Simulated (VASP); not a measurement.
## A single sheet of MoS2: what the settings do to the level below the vacuum

Wanted: the error that each setting leaves in the work function or ionisation potential of a single sheet of MoS2.

Calculated with VASP 6.6.1; PBE, no spin polarisation; plane waves and PAW (S, Mo), in the first sound run; inputs show where later runs differ.

## Step 1: The starting structure

The cell holds 3 atoms: 2 S and 1 Mo. Cell: a = 3.160 Å, b = 3.160 Å, c = 18.081 Å, α = 90.0°, β = 90.0°, γ = 120.0°. It derives from MoS2. 1 sheet cut from a layered arrangement of the crystal. Vacuum lies along c.

Coordinates:

```cif
data_structure
_symmetry_space_group_name_H-M 'P 1'
_symmetry_Int_Tables_number 1
_cell_length_a 3.1600
_cell_length_b 3.1600
_cell_length_c 18.0812
_cell_angle_alpha 90.000
_cell_angle_beta 90.000
_cell_angle_gamma 120.000
_cell_volume 156.36
loop_
_atom_site_label
_atom_site_type_symbol
_atom_site_fract_x
_atom_site_fract_y
_atom_site_fract_z
_atom_site_occupancy
S1 S 0.00000 0.00000 0.58520 1
S2 S 0.00000 0.00000 0.41480 1
Mo3 Mo 0.66667 0.33333 0.49983 1
```

## Step 2: The base run

The base run sets the number that all others are held against.

File INCAR:

```
SYSTEM = MoS2
PREC = Normal
ENCUT = 350
EDIFF = 1E-06
NELM = 120
ISMEAR = 0
SIGMA = 0.05
LREAL = .FALSE.
ALGO = Normal
GGA = PE
NBANDS = 15
LASPH = .TRUE.
LORBIT = 11
LWAVE = .FALSE.
LCHARG = .FALSE.
KPAR = 4
IDIPOL = 3
LDIPOL = .TRUE.
DIPOL = 0.5 0.5 0.5
LVHAR = .TRUE.
LVACPOTAV = .TRUE.
NEDOS = 1500
```

File POSCAR:

```
MoS2
1.0
    3.1600000000      0.0000000000      0.0000000000
   -1.5800000000      2.7366402760      0.0000000000
    0.0000000000      0.0000000000     18.0811500000
S Mo
2 1
Direct
    0.0000000000      0.0000000000      0.5852033750
    0.0000000000      0.0000000000      0.4147966250
    0.6666666670      0.3333333330      0.4998299330
```

File KPOINTS:

```
Automatic mesh
0
Gamma
9 9 1
0 0 0
```

PAW data sets: S and Mo (PBE family, release 64).

Started as:

```bash
> mpirun -np 4 vasp_std
```

Log:

```text
[banner, memory and clock lines left out]
running    4 mpi-ranks, on    1 nodes
 distrk:  each k-point on    1 cores,    4 groups
 distr:  one band on    1 cores,    1 groups

 POSCAR found type information on POSCAR S Mo
 POSCAR found :  2 types and       3 ions
 LDA part: xc-table for (Slater+PW92), standard interpolation
 POSCAR, INCAR and KPOINTS ok, starting setup
 FFT: planning ... GRIDC
 FFT: planning ... GRID_SOFT
 FFT: planning ... GRID
 WAVECAR not read
 entering main loop
       N       E                     dE             d eps       ncg     rms          rms(c)
DAV:   1     0.112668825466E+03    0.11267E+03   -0.53995E+03   360   0.671E+02
DAV:   2    -0.122016768415E+02   -0.12487E+03   -0.11695E+03   587   0.168E+02
DAV:   3    -0.230894898889E+02   -0.10888E+02   -0.10760E+02   472   0.599E+01
DAV:   4    -0.232982121527E+02   -0.20872E+00   -0.20854E+00   473   0.974E+00
DAV:   5    -0.233037565396E+02   -0.55444E-02   -0.55437E-02   500   0.151E+00    0.266E+01
DAV:   6    -0.221415798456E+02    0.11622E+01   -0.46076E+00   423   0.162E+01    0.933E+00
DAV:   7    -0.219812906143E+02    0.16029E+00   -0.21520E+00   445   0.133E+01    0.748E+00
DAV:   8    -0.217768801256E+02    0.20441E+00   -0.31461E-01   444   0.508E+00    0.150E+00
DAV:   9    -0.217773559495E+02   -0.47582E-03   -0.56048E-02   493   0.163E+00    0.648E-01
DAV:  10    -0.217737475218E+02    0.36084E-02   -0.10467E-02   486   0.841E-01    0.100E-01
DAV:  11    -0.217735402696E+02    0.20725E-03   -0.90280E-04   479   0.274E-01    0.668E-02
DAV:  12    -0.217734433079E+02    0.96962E-04   -0.12094E-04   486   0.730E-02    0.415E-02
DAV:  13    -0.217733472126E+02    0.96095E-04   -0.36478E-04   479   0.942E-02    0.606E-02
DAV:  14    -0.217734044512E+02   -0.57239E-04   -0.29483E-05   444   0.424E-02    0.129E-02
DAV:  15    -0.217735007833E+02   -0.96332E-04   -0.16906E-05   437   0.229E-02    0.104E-02
DAV:  16    -0.217735514248E+02   -0.50642E-04   -0.11231E-05   430   0.190E-02    0.972E-03
DAV:  17    -0.217735707938E+02   -0.19369E-04   -0.18400E-06   416   0.101E-02    0.770E-03
DAV:  18    -0.217736013316E+02   -0.30538E-04   -0.35745E-06   426   0.795E-03    0.291E-03
DAV:  19    -0.217736198411E+02   -0.18510E-04   -0.38690E-07   392   0.286E-03    0.177E-03
DAV:  20    -0.217736437072E+02   -0.23866E-04   -0.16722E-06   389   0.486E-03    0.238E-03
DAV:  21    -0.217736491101E+02   -0.54029E-05   -0.25630E-07   355   0.266E-03    0.117E-03
DAV:  22    -0.217736500409E+02   -0.93078E-06   -0.57247E-08   348   0.117E-03
|                                                                             |
|           W    W    AA    RRRRR   N    N  II  N    N   GGGG   !!!           |
|           W    W   A  A   R    R  NN   N  II  NN   N  G    G  !!!           |
|           W    W  A    A  R    R  N N  N  II  N N  N  G       !!!           |
|           W WW W  AAAAAA  RRRRR   N  N N  II  N  N N  G  GGG   !            |
|           WW  WW  A    A  R   R   N   NN  II  N   NN  G    G                |
|           W    W  A    A  R    R  N    N  II  N    N   GGGG   !!!           |
|                                                                             |
|     Did not find any points to average over, which means that no vacuum     |
|     field-free region was found. Please increase the size of  your cell     |
|     in the dimension of the dipole correction to obtain accurate            |
|     workfunction values.                                                    |
|                                                                             |

   1 F= -.21773650E+02 E0= -.21773650E+02  d E =-.746623E-11
```

Run time: 6.4 s. Hardware: 4 MPI ranks of AMD EPYC 7R43, shared host; peak memory 0.47 GiB.

The logs omit lines about the potential files and the build; timing stands in the text.

OUTCAR, selected parts (step 2):

```text
ion  position               nearest neighbor table
   1  0.000  0.000  0.585-   3 2.39   3 2.39   3 2.39
   2  0.000  0.000  0.415-   3 2.39   3 2.39   3 2.39
   3  0.667  0.333  0.500-   2 2.39   2 2.39   2 2.39   1 2.39   1 2.39   1 2.39

  LATTYP: Found a hexagonal cell.
 ALAT       =     3.1600000000
 C/A-ratio  =     5.7218829114

 Subroutine GETGRP returns: Found  6 space group operations
 (whereof  6 operations were pure point group operations)

The static configuration has the point symmetry C_3v.

 Found     12 irreducible k-points:

   k-points           NKPTS =     12   k-points in BZ     NKDIM =     12   number of bands    NBANDS=     15

   dimension x,y,z NGX =    14 NGY =   14 NGZ =   84
   dimension x,y,z NGXF=    28 NGYF=   28 NGZF=  168

   ENCUT  =  350.0 eV  25.72 Ry    5.07 a.u.   4.82  4.82 27.58*2*pi/ulx,y,z

   NELECT =      18.0000    total number of electrons

 k-points in reciprocal lattice and weights: Automatic mesh
   0.00000000  0.00000000  0.00000000       0.012
   0.11111111  0.00000000  0.00000000       0.074
   0.22222222 -0.00000000  0.00000000       0.074
   0.33333333  0.00000000  0.00000000       0.074
   0.44444444 -0.00000000  0.00000000       0.074
   0.11111111  0.11111111  0.00000000       0.074
   0.22222222  0.11111111  0.00000000       0.148
   0.33333333  0.11111111  0.00000000       0.148
   0.44444444  0.11111111  0.00000000       0.074
   0.22222222  0.22222222  0.00000000       0.074
   0.33333333  0.22222222  0.00000000       0.148
   0.33333333  0.33333333  0.00000000       0.025

 dipolmoment           0.000000      0.000000     -0.000251 electrons x Angstroem

 average (electrostatic) potential at core
       1 -93.4375       2 -93.4379       3 -45.5056

 E-fermi :  -1.9215

 k-point     1 :       0.0000    0.0000    0.0000
  band No.  band energies     occupation
    ...
      5      -4.8740      2.00000
      6      -3.8841      2.00000
      7      -3.7010      2.00000
      8      -3.7010      2.00000
      9      -2.1316      2.00000
     10       0.7242      0.00000
     11       0.7242      0.00000
     12       1.0087      0.00000
     13       1.0087      0.00000
     14       3.2556      0.00000
    ...

 k-point     2 :       0.1111    0.0000    0.0000
  band No.  band energies     occupation
    ...
      5      -4.6761      2.00000
      6      -4.6565      2.00000
      7      -3.9847      2.00000
      8      -3.2194      2.00000
      9      -2.2377      2.00000
     10       0.5220      0.00000
     11       0.5566      0.00000
     12       0.8004      0.00000
     13       1.0352      0.00000
     14       3.5450      0.00000
    ...

 k-point     3 :       0.2222   -0.0000    0.0000
  band No.  band energies     occupation
    ...
      5      -5.5596      2.00000
      6      -4.5643      2.00000
      7      -4.1552      2.00000
      8      -3.3294      2.00000
      9      -2.7214      2.00000
     10       0.1200      0.00000
     11       0.3956      0.00000
     12       0.7122      0.00000
     13       1.6311      0.00000
     14       4.2323      0.00000
    ...

  Total        1.3024420      1.3024420      1.8475759      0.0000000      0.0000000      0.0000000
  in kB       13.3456004     13.3456004     18.9313693      0.0000000      0.0000000      0.0000000
  external PRESSURE =      15.2075234 kB  Pullay stress =       0.0000000 kB

  energy-cutoff  :      350.00
  volume of cell :      156.36
      direct lattice vectors                 reciprocal lattice vectors
     3.160000000  0.000000000  0.000000000     0.316455696  0.182705781  0.000000000
    -1.580000000  2.736640276  0.000000000     0.000000000  0.365411563  0.000000000
     0.000000000  0.000000000 18.081150000     0.000000000  0.000000000  0.055306217

 POSITION                                       TOTAL-FORCE (eV/Angst)
 -----------------------------------------------------------------------------------
      0.00000      0.00000     10.58115        -0.000000      0.000000      0.572212
      0.00000      0.00000      7.50000         0.000000     -0.000000     -0.673475
      1.58000      0.91221      9.03750        -0.000000     -0.000000      0.101262
 -----------------------------------------------------------------------------------
    total drift:                                0.000007     -0.000004      0.000047

  FREE ENERGIE OF THE ION-ELECTRON SYSTEM (eV)
  ---------------------------------------------------
  free  energy   TOTEN  =       -21.7736500409 eV

  energy  without entropy=      -21.7736500409  energy(sigma->0) =      -21.77365004

 vacuum level on the upper side and lower side of the slab         3.784         3.789

 total charge
# of ion       s       p       d       tot
------------------------------------------
    1        1.364   2.345   0.000   3.709
    2        1.364   2.348   0.000   3.711
    3        0.430   0.630   4.464   5.524
--------------------------------------------------
tot          3.158   5.323   4.464  12.945

[... 3 further parts left out ...]
```

This run has no spin polarisation, so a moment on Mo, if there is one, isn't seen. The gap is read on the k-mesh alone, so it is an upper bound where the band edges lie off the mesh. The data set Mo keeps the semicore shell frozen, which is cheaper and a little less accurate.

Numbers from this step:

```yaml
electronic_cycles: 22
electrons: 18
free_energy_toten: -21.77 eV
fermi_energy: -1.921 eV
labelled_metallic_from_the_levels_on_this_mesh: no
dipole_moment: 0, 0, -2.51e-4 e·Å
vacuum_levels: 3.784, 3.789 eV
ionisation_potentials_of_the_upper_and_lower_face: 5.916, 5.921 eV
electron_affinities_of_the_upper_and_lower_face: 4.242, 4.247 eV
highest_filled_level_below_the_vacuum: 5.916 eV
gap_on_the_k_mesh: 1.674 eV
least_direct_gap_on_the_k_mesh: 1.711 eV
```

Zero at the Fermi level. Planar average of the electrostatic potential against height:

height (Å), planar average of the electrostatic potential (eV) and a bar from the least value:
```
        0        5.7 ##############################
        1        5.7 ##############################
        2        5.7 ##############################
        3        5.7 ##############################
        4        5.7 ##############################
        5        5.7 ##############################
        6        5.2 #############################
        7       -5.4 #######
        8       -8.8 
        9       -8.6 
       10       -7.4 ###
       11       -7.6 ##
       12        5.1 #############################
       13        5.7 ##############################
       14        5.7 ##############################
       15        5.7 ##############################
       16        5.7 ##############################
       17        5.7 ##############################
```

Density of states in the PAW spheres, an atom over height of the layer and energy from the Fermi level.

Values in states/eV, 22 rows by 3 columns, each cell a mean:
```
0.00 0.00 0.00
0.00 0.03 0.00
0.10 0.85 0.10
0.23 1.41 0.22
0.54 1.11 0.54
0.40 0.35 0.40
0.84 0.99 0.85
0.35 0.69 0.36
0.31 0.89 0.30
0.41 0.80 0.41
0.63 1.28 0.62
0.51 0.90 0.50
0.55 0.96 0.55
0.14 0.23 0.15
0.30 0.51 0.30
0.61 1.29 0.60
0.26 0.51 0.25
0.04 0.07 0.04
0.00 0.00 0.00
0.00 0.00 0.00
0.00 0.00 0.00
0.00 0.00 0.00
```
Columns: height of the layer (Å) from 7.5 to 10.6; rows upwards: energy from the Fermi level (eV) from -7.9 to 0.5.

Force by atom:

```csv
atom,x (eV/Å),y (eV/Å),z (eV/Å),size
S1,0.000,0.000,0.572,0.572
S2,0.000,0.000,-0.673,0.673
Mo3,0.000,0.000,0.101,0.101
```

The highest filled level lies 5.92 eV below the vacuum at the upper face.

Only the dipole across the slab is computed (IDIPOL = 3); zeros along the plane are no results.

The map of layer states is cut here 0.5 eV above the Fermi level, so it leaves out the states above that.

## Step 3: Another mesh, mesh points along a 3, k-mesh 3×3×1

The mesh decides how well the Fermi level or the band edge is found.

INCAR, as its differences from that of step 2:

```diff
@@ -15,3 +15,3 @@
 LCHARG = .FALSE.
-KPAR = 4
+NCORE = 4
 IDIPOL = 3
@@ -21,2 +21 @@
 LVACPOTAV = .TRUE.
-NEDOS = 1500
```

POSCAR is that of step 2.

File KPOINTS:

```
Automatic mesh
0
Gamma
3 3 1
0 0 0
```

Started as:

```bash
> mpirun -np 4 vasp_std
```

Log:

```text
[banner, memory and clock lines left out]
running    4 mpi-ranks, on    1 nodes
 distrk:  each k-point on    4 cores,    1 groups
 distr:  one band on    4 cores,    1 groups

 POSCAR found type information on POSCAR S Mo
 POSCAR found :  2 types and       3 ions
 LDA part: xc-table for (Slater+PW92), standard interpolation
 POSCAR, INCAR and KPOINTS ok, starting setup
 FFT: planning ... GRIDC
 FFT: planning ... GRID_SOFT
 FFT: planning ... GRID
 WAVECAR not read
 entering main loop
       N       E                     dE             d eps       ncg     rms          rms(c)
DAV:   1     0.108826633485E+03    0.10883E+03   -0.53079E+03    90   0.665E+02
DAV:   2    -0.136592555716E+02   -0.12249E+03   -0.11756E+03   164   0.165E+02
DAV:   3    -0.231060802140E+02   -0.94468E+01   -0.93541E+01   118   0.561E+01
DAV:   4    -0.232566060628E+02   -0.15053E+00   -0.15047E+00   125   0.851E+00
DAV:   5    -0.232612741843E+02   -0.46681E-02   -0.46677E-02   125   0.139E+00    0.264E+01
DAV:   6    -0.222138017034E+02    0.10475E+01   -0.42016E+00   104   0.155E+01    0.930E+00
DAV:   7    -0.220936141826E+02    0.12019E+00   -0.21159E+00   133   0.139E+01    0.789E+00
DAV:   8    -0.218193296747E+02    0.27428E+00   -0.38584E-01   104   0.571E+00    0.152E+00
DAV:   9    -0.218210636528E+02   -0.17340E-02   -0.58963E-02   118   0.170E+00    0.737E-01
DAV:  10    -0.218169830452E+02    0.40806E-02   -0.11977E-02   118   0.915E-01    0.110E-01
DAV:  11    -0.218167333270E+02    0.24972E-03   -0.91767E-04   111   0.285E-01    0.625E-02
DAV:  12    -0.218166346556E+02    0.98671E-04   -0.11217E-04   118   0.675E-02    0.439E-02
DAV:  13    -0.218165419498E+02    0.92706E-04   -0.45386E-04   111   0.112E-01    0.769E-02
DAV:  14    -0.218165997105E+02   -0.57761E-04   -0.49131E-05   111   0.605E-02    0.193E-02
DAV:  15    -0.218166831204E+02   -0.83410E-04   -0.19825E-05    90   0.236E-02    0.120E-02
DAV:  16    -0.218167213550E+02   -0.38235E-04   -0.82565E-06    97   0.146E-02    0.374E-03
DAV:  17    -0.218167464851E+02   -0.25130E-04   -0.16183E-06    95   0.684E-03    0.643E-03
DAV:  18    -0.218167689817E+02   -0.22497E-04   -0.35571E-06   103   0.687E-03    0.333E-03
DAV:  19    -0.218167916486E+02   -0.22667E-04   -0.73850E-07    88   0.390E-03    0.120E-03
DAV:  20    -0.218168087670E+02   -0.17118E-04   -0.10648E-06    88   0.300E-03    0.238E-03
DAV:  21    -0.218168131252E+02   -0.43582E-05   -0.22545E-07    73   0.208E-03    0.468E-04
DAV:  22    -0.218168140661E+02   -0.94085E-06   -0.50610E-08    73   0.106E-03
 [... a notice as in an earlier step ...]

   1 F= -.21816814E+02 E0= -.21816814E+02  d E =-.404933E-13
```

Wall time 3.6 s (4 MPI ranks); peak memory 0.29 GiB; 12 s of CPU time.

From OUTCAR (step 3):

```text
The static configuration has the point symmetry C_3v.

 Found      3 irreducible k-points:

   k-points           NKPTS =      3   k-points in BZ     NKDIM =      3   number of bands    NBANDS=     15

   NELECT =      18.0000    total number of electrons

 dipolmoment           0.000000      0.000000     -0.000357 electrons x Angstroem

 E-fermi :  -1.8364

 k-point     1 :       0.0000    0.0000    0.0000
  band No.  band energies     occupation
    ...
      5      -4.8174      2.00000
      6      -3.9136      2.00000
      7      -3.6958      2.00000
      8      -3.6958      2.00000
      9      -2.1353      2.00000
     10       0.7188      0.00000
     11       0.7188      0.00000
     12       1.0130      0.00000
     13       1.0130      0.00000
     14       3.2436      0.00000
    ...

 k-point     2 :       0.3333    0.0000    0.0000
  band No.  band energies     occupation
    ...
      5      -6.1237      2.00000
      6      -5.0828      2.00000
      7      -3.7704      2.00000
      8      -3.5362      2.00000
      9      -3.1121      2.00000
     10       0.2004      0.00000
     11       0.2966      0.00000
     12       1.3929      0.00000
     13       2.0862      0.00000
     14       5.1030      0.00000
    ...

  Total        1.3727460      1.3727460      1.3324107      0.0000000      0.0000000      0.0000000
  in kB       14.0659780     14.0659780     13.6526777      0.0000000      0.0000000      0.0000000
  external PRESSURE =      13.9282113 kB  Pullay stress =       0.0000000 kB

 POSITION                                       TOTAL-FORCE (eV/Angst)
 -----------------------------------------------------------------------------------
      0.00000      0.00000     10.58115        -0.000000     -0.000000      0.405474
      0.00000      0.00000      7.50000         0.000000     -0.000000     -0.506559
      1.58000      0.91221      9.03750        -0.000000      0.000000      0.101085
 -----------------------------------------------------------------------------------
    total drift:                                0.000007     -0.000004      0.000050

  FREE ENERGIE OF THE ION-ELECTRON SYSTEM (eV)
  ---------------------------------------------------
  free  energy   TOTEN  =       -21.8168140661 eV

  energy  without entropy=      -21.8168140661  energy(sigma->0) =      -21.81681407

 vacuum level on the upper side and lower side of the slab         3.788         3.795

 total charge
# of ion       s       p       d       tot
------------------------------------------
    1        1.365   2.340   0.000   3.705
    2        1.365   2.342   0.000   3.707
    3        0.427   0.619   4.486   5.532
--------------------------------------------------
tot          3.157   5.302   4.486  12.945

[... 6 parts as in an earlier step ...]

[... 3 further parts left out ...]
```

A gap read on the k-mesh alone can miss the band edges.

This step gave:

- free energy (TOTEN): -21.82 eV
- Fermi energy: -1.836 eV
- dipole moment: 0, 0, -3.57e-4 e·Å
- vacuum levels: 3.788, 3.795 eV
- ionisation potentials of the upper and lower face: 5.878, 5.885 eV
- electron affinities of the upper and lower face: 4.209, 4.216 eV
- highest filled level below the vacuum: 5.878 eV
- gap on the k-mesh: 1.669 eV
- least direct gap on the k-mesh: 1.669 eV

Force by atom:

```csv
atom,x (eV/Å),y (eV/Å),z (eV/Å),size
S1,0.000,0.000,0.405,0.405
S2,0.000,0.000,-0.507,0.507
Mo3,0.000,0.000,0.101,0.101
```

Against the base run its depth below the vacuum changes by -0.04 eV and the energy by -14.4 meV an atom.

(Part 1 of 4 ends here.)

[Lines on the potential files, build, host, timing and source positions are cut from VASP's logs without a mark.]

[Logs are printed without paths, hosts, clocks, repeated set-up lines and the standing remarks that a program may print on its own settings, such as how far it seeks lower states.]

[Hosts, paths, dates, database ids (printed as entryN), source tags and the programs' standing remarks are cut or masked in the printed files.]

[In band tables of VASP the shares of atoms and orbitals are scaled to a sum of 1 inside the atoms' spheres.]

[Runs that stopped without an error message from VASP are left out.]
